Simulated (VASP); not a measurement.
This VASP 6.6.1 run on BaSbO3 needs a look.

The input INCAR:

```
SYSTEM = BaSbO3
ALGO     = Normal         ! electronic algorithm
DIPOL    = 0.5 0.5 0.500
EDIFF    = 1E-6           ! SCF threshold, eV
ENCUT    = 500            ! plane-wave cutoff, eV
GGA      = PS             ! functional
IDIPOL   = 3            
ISIF     = 2              ! what is computed and relaxed
ISMEAR   = 1              ! smearing method
IVDW     = 12             ! dispersion correction
LASPH    = .True.         ! aspherical terms in the spheres
LCHARG   = .False.        ! write CHGCAR
LDIPOL   = .True.       
LREAL    = .False.        ! projectors in reciprocal space
LWAVE    = .False.        ! write WAVECAR
NELM     = 90             ! most SCF steps
PREC     = Accurate       ! precision mode
SIGMA    = 2.0            ! smearing width, eV
```

Contents of KPOINTS:

```
k-points
0
Gamma
  6 6 1
  0 0 0
```

POSCAR

```
BaSbO3
1.0
    5.3035989904      0.0000000000      0.0000000000
   -2.6517994952      4.5930514572      0.0000000000
    0.0000000000      0.0000000000     20.7602000000
Ba O Sb
2 6 2
Cartesian
    0.0000000000      0.0000000000      7.5000000000
    0.0000000000      0.0000000000     13.2602000000
   -1.0275723044      1.7798074397      9.3196471800
    1.6242271908      2.8132440175      9.3196471800
    2.0551446088      0.0000000000      9.3196471800
    1.0275723044      1.7798074397     11.4405528200
   -1.6242271908      2.8132440175     11.4405528200
    3.2484543816      0.0000000000     11.4405528200
    0.0000000000      3.0620343045     10.3801000000
    2.6517994952      1.5310171527     10.3801000000
```

Potentials or basis: VASP PAW PBE potentials, release 64 (Ba_sv, O, Sb).

The run is started by

```sh
$ cat potpaw_PBE.64/Ba_sv/POTCAR potpaw_PBE.64/O/POTCAR potpaw_PBE.64/Sb/POTCAR > POTCAR
$ mpirun -np 1 vasp_std > vasp.out
```

OUTCAR:

```text
SYSTEM = BaSbO3
   EDIFF = 1E-6
   ENCUT = 500
   GGA = PS
   ISIF = 2
   ISMEAR = 1
   IVDW = 12
   LASPH = .True.
   LREAL = .False.
   NELM = 90
   PREC = Accurate
 IVDW          = 12

 ion  position               nearest neighbor table
   1  0.000  0.000  0.361-   5 2.74   4 2.74   3 2.74   9 4.20  10 4.20  10 4.20   9 4.20  10 4.20
                             9 4.20
   2  0.000  0.000  0.639-   8 2.74   7 2.74   6 2.74   9 4.20  10 4.20  10 4.20   9 4.20  10 4.20
                             9 4.20
[... 216 lines left out ...]
 -----------------------------------------------------------------------------
  energy-cutoff  :      500.00
  volume of cell :      505.71
      direct lattice vectors                 reciprocal lattice vectors
     5.303598990  0.000000000  0.000000000     0.188551209  0.108860091  0.000000000
    -2.651799495  4.593051457  0.000000000     0.000000000  0.217720182  0.000000000
     0.000000000  0.000000000 20.760200000     0.000000000  0.000000000  0.048169093

 POSITION                                       TOTAL-FORCE (eV/Angst)
 -----------------------------------------------------------------------------------
      0.00000      0.00000      7.50000         0.000000      0.000000      1.069233
      0.00000      0.00000     13.26020         0.000000      0.000000     -1.069233
     -1.02757      1.77981      9.31965         0.609629     -1.055908     -2.249993
      1.62423      2.81324      9.31965         0.609629      1.055908     -2.249993
      2.05514      0.00000      9.31965        -1.219257      0.000000     -2.249993
      1.02757      1.77981     11.44055        -0.609629     -1.055908      2.249993
      3.67937      2.81324     11.44055        -0.609629      1.055908      2.249993
      3.24845      0.00000     11.44055         1.219257     -0.000000      2.249993
     -0.00000      3.06203     10.38010         0.000000      0.000000     -0.000000
      2.65180      1.53102     10.38010         0.000000      0.000000      0.000000
 -----------------------------------------------------------------------------------
    total drift:                                0.000000      0.000000      0.000000

  FREE ENERGIE OF THE ION-ELECTRON SYSTEM (eV)
  ---------------------------------------------------
  free  energy   TOTEN  =       -62.0643289382 eV

  energy  without entropy=      -61.6340505999  energy(sigma->0) =      -61.92090283

 vacuum level on the upper side and lower side of the slab         3.016         3.016
```

On the terminal:

```text
POSCAR found type information on POSCAR BaO Sb
[... 51 lines left out ...]

 deleting file STOPCAR
```

Task: What happened, and what is wrong with the input?

Result: The run was cut off at its time limit. The input holds a flaw that was put in on purpose: smearing far too wide (ISMEAR = 1; SIGMA = 2).

Run time: the PBEsol+D3(BJ) single point behind this (10 atoms in its input) was stopped at its time limit after 5.1 min of wall time on one MPI rank of AMD EPYC 9R45 (Zen 5). The host was shared with other jobs, which can slow a run.
